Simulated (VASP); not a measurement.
# K (Im-3m) in VASP: a series of runs, part 2 of 2

VASP 6.6.1. The steps go on from the part before.

### 4 Relaxation of cell and atoms, PBE

This run uses another cell than the first one, of 75.88 Å³/atom.

File INCAR:

```
SYSTEM = K
PREC = Accurate
ENCUT = 600
EDIFF = 1E-6
ISMEAR = 0
SIGMA = 0.1
LREAL = .FALSE.
LASPH = .TRUE.
NELM = 100
ALGO = Normal
ISIF = 3
LWAVE = .FALSE.
LCHARG = .FALSE.
GGA = PE
IBRION = 2
NSW = 70
EDIFFG = -0.01
```

File KPOINTS:

```
Automatic mesh
0
G
  10 10 10
  0 0 0
```

File POSCAR:

```
K
1.0
   -2.6670000000      2.6670000000      2.6670000000
    2.6670000000     -2.6670000000      2.6670000000
    2.6670000000      2.6670000000     -2.6670000000
K
1
Direct
    0.0000000000      0.0000000000      0.0000000000
```

Potentials or basis: VASP PAW PBE potentials, release 64 (K_sv).

Started as:

```sh
> cat potpaw_PBE.64/K_sv/POTCAR > POTCAR
> mpirun -np 1 vasp_std > vasp.out
```

OUTCAR:

```text
SYSTEM = K
   PREC = Accurate
   ENCUT = 600
   EDIFF = 1E-6
   ISMEAR = 0
   LREAL = .FALSE.
   LASPH = .TRUE.
   NELM = 100
   ISIF = 3
   GGA = PE
   IBRION = 2
   NSW = 70
   EDIFFG = -0.01

 ion  position               nearest neighbor table
   1  0.000  0.000  0.000-

  LATTYP: Found a body centered cubic cell.
 ALAT       =     5.3340000000

  Lattice vectors:

 A1 = (  -2.6670000000,   2.6670000000,   2.6670000000)
 A2 = (   2.6670000000,  -2.6670000000,   2.6670000000)
 A3 = (   2.6670000000,   2.6670000000,  -2.6670000000)

Analysis of symmetry for initial positions (statically):
=====================================================================
 Subroutine PRICEL returns:
[... 247 lines left out ...]
  free energy    TOTEN  =        -1.04694014 eV

  energy without entropy =       -1.04164649  energy(sigma->0) =       -1.04429331

 E-fermi :  -0.1334     XC(G=0):  -5.6385

 val. band max:       -0.1413360563   @ k =   0.3000   0.2000   0.0000
 cond. band min:      -0.0465761336   @ k =  -0.4000   0.4000   0.2000
 fundamental gap:      0.0947599226
 Fermi energy:        -0.1334097199

 k-point     1 :       0.0000    0.0000    0.0000
  band No.  band energies     occupation
      1     -32.2673      2.00000
      2     -15.7175      2.00000
      3     -15.7175      2.00000
      4     -15.7175      2.00000
      5      -2.2809      2.00000
      6       4.1566      0.00000
      7       4.1566      0.00000
      8       4.1566      0.00000
[... 243 lines left out ...]
 k-point    24 :      -0.3000    0.3000    0.1000
  band No.  band energies     occupation
      1     -32.2643      2.00000
      2     -15.7602      2.00000
      3     -15.7345      2.00000
      4     -15.7224      2.00000
      5      -1.1012      2.00000
      6       2.3857      0.00000
      7       3.3383      0.00000
      8       4.2194      0.00000

 [... further k-points ...]
[... 5 lines left out ...]
  --------------------------------------------------------------------------------------
  -------------------------------------------------------------------------------------
  Total       -0.0006844     -0.0006844     -0.0006844      0.0000000     -0.0000000      0.0000000
  in kB       -0.0148274     -0.0148274     -0.0148274      0.0000000     -0.0000000      0.0000000
  external PRESSURE =      -0.0148274 kB  Pullay stress =       0.0000000 kB
[... 16 lines left out ...]
  FREE ENERGIE OF THE ION-ELECTRON SYSTEM (eV)
  ---------------------------------------------------
  free  energy   TOTEN  =        -1.0469401392 eV

  energy  without entropy=       -1.0416464850  energy(sigma->0) =       -1.04429331

 reached required accuracy - stopping structural energy minimisation
```

OSZICAR:

```text
N       E                     dE             d eps       ncg     rms          rms(c)
DAV:   1     0.515370336938E+02    0.51537E+02   -0.39115E+03   752   0.966E+02
[... 21 lines left out ...]
DAV:   1    -0.107012803449E+01   -0.23539E-01   -0.65195E-01   776   0.975E+00    0.111E+00
DAV:   2    -0.105191628331E+01    0.18212E-01   -0.56002E-02   792   0.290E+00    0.430E-01
DAV:   3    -0.104631929214E+01    0.55970E-02   -0.22028E-02  1072   0.139E+00    0.343E-01
DAV:   4    -0.104680930619E+01   -0.49001E-03   -0.15661E-03  1160   0.393E-01    0.888E-02
DAV:   5    -0.104692008084E+01   -0.11077E-03   -0.88610E-04  1168   0.209E-01    0.343E-02
DAV:   6    -0.104693982965E+01   -0.19749E-04   -0.21776E-05  1272   0.388E-02    0.671E-03
DAV:   7    -0.104694013923E+01   -0.30957E-06   -0.73756E-07   736   0.767E-03
   3 F= -.10469401E+01 E0= -.10442933E+01  d E =-.603040E-03
```

Run time: 70 s. Hardware: 1 thread of Intel Xeon Platinum 8259CL at 2.50GHz (Skylake/Cascade Lake), shared host; peak memory 0.26 GiB.

What came out:

| Property | Result |
| --- | --- |
| Free energy | -1.0469 eV |
| Relaxed volume | 73.95 Å³/atom |
| Relaxed cell | a = 4.580 Å, b = 4.580 Å, c = 4.580 Å, α = 109.47°, β = 109.47°, γ = 109.47° |
| Space group after relaxing (to 0.1 Å) | Im-3m (No. 229) |
| Energy gained by relaxing | 0.6 meV/atom |
| Ionic steps | 3 |
| Pressure after relaxing | 0.0 GPa |
| Band gap on the k mesh | zero (an odd number of electrons rules out a gap without spin polarisation) |

Step by step:
```tsv
step	energy change (eV)	largest force (eV/Å)	pressure (GPa)	volume (Å³)
1	0.0000	0.0000	-0.09	75.88
2	-0.0003	0.0000	-0.07	75.39
3	-0.0006	0.0000	0.00	73.95
```

Final structure:
```
K
1.0
    -2.64424    2.64424    2.64424
     2.64424   -2.64424    2.64424
     2.64424    2.64424   -2.64424
K
1
Direct
  0.00000 0.00000 0.00000
```

### 5 Relaxation of cell and atoms, BLYP

This run uses another cell than the first one, of 75.88 Å³/atom.

File INCAR:

```
  PREC = Accurate
  ENCUT = 600
  EDIFF = 1E-6
  ISMEAR = 0
  SIGMA = 0.1
  LREAL = False
  LASPH = True
  NELM = 60
  ALGO = Normal
  ISIF = 3
  LWAVE = False
  LCHARG = False
  GGA = B5
  ALDAX = 1.0
  AGGAX = 1.0
  AGGAC = 1.0
  ALDAC = 0.0
  IBRION = 2
  NSW = 70
  EDIFFG = -0.01
```

File KPOINTS:

```
regular mesh
0
Gamma
  10 10 10
```

POSCAR is that of step 4.

Started as:

```sh
> cat potpaw_PBE.64/K_sv/POTCAR > POTCAR
> mpirun -np 1 vasp_std > vasp.out
```

Run time: 46 s. Hardware: 1 thread of Intel Xeon Platinum 8259CL at 2.50GHz (Skylake/Cascade Lake), shared host; peak memory 0.25 GiB.

It converged, with:

```yaml
Free_energy: -0.7024 eV
Pressure_after_relaxing: 0.0 GPa
Band_gap_on_the_k_mesh: zero (an odd number of electrons rules out a gap without spin polarisation)
```

Final structure:
```yaml
crystal:
  lattice:
    - [-2.66700, 2.66700, 2.66700]
    - [2.66700, -2.66700, 2.66700]
    - [2.66700, 2.66700, -2.66700]
  atoms:
    - { symbol: K, position: [0.00000, 0.00000, 0.00000] }
```

Levels at points of the mesh, in eV from the Fermi level:
```tsv
k point	band 3	band 4	band 5	band 6	band 7	band 8
(0.00, 0.00, 0.00)	-15.82	-15.82	-2.12	4.01	4.01	4.01
(0.50, 0.00, 0.00)	-15.84	-15.82	0.38	0.75	3.00	4.52
(0.50, 0.50, 0.50)	-15.86	-15.86	1.67	1.67	3.39	3.39
```

Caveat: the relaxation stopped at its first step, so nothing moved; the PAW data sets were made with another functional, which shifts forces and pressure a little.

### 6 Summary

| task | level | cell | cutoff (eV) | gap on the mesh (eV) | pressure (GPa) |
| --- | --- | --- | --- | --- | --- |
| single point | PBE | a = 4.576 Å, angles 109.5°, 1 atom | 520 | none | 0.0 |
| single point | BLYP | a = 4.619 Å, angles 109.5°, 1 atom | 520 | none | 0.0 |
| relaxation of cell and atoms | PBE | relaxed from a = 4.619 Å, angles 109.5°, 1 atom | 600 | none | 0.0 |
| relaxation of cell and atoms | BLYP | relaxed from a = 4.619 Å, angles 109.5°, 1 atom | 600 | none | 0.0 |

Alike in all rows: potentials or basis VASP PAW PBE potentials, release 64 (K_sv); no spin polarisation; k mesh 10 × 10 × 10; smearing gaussian 0.1 eV.

Caveats: the PAW data sets were made with another functional, which shifts forces and pressure a little (at least some runs); the relaxation stopped at its first step, so nothing moved (at least some runs).

Total energies depend on the potentials used, so only differences within one code and one set of settings carry meaning.
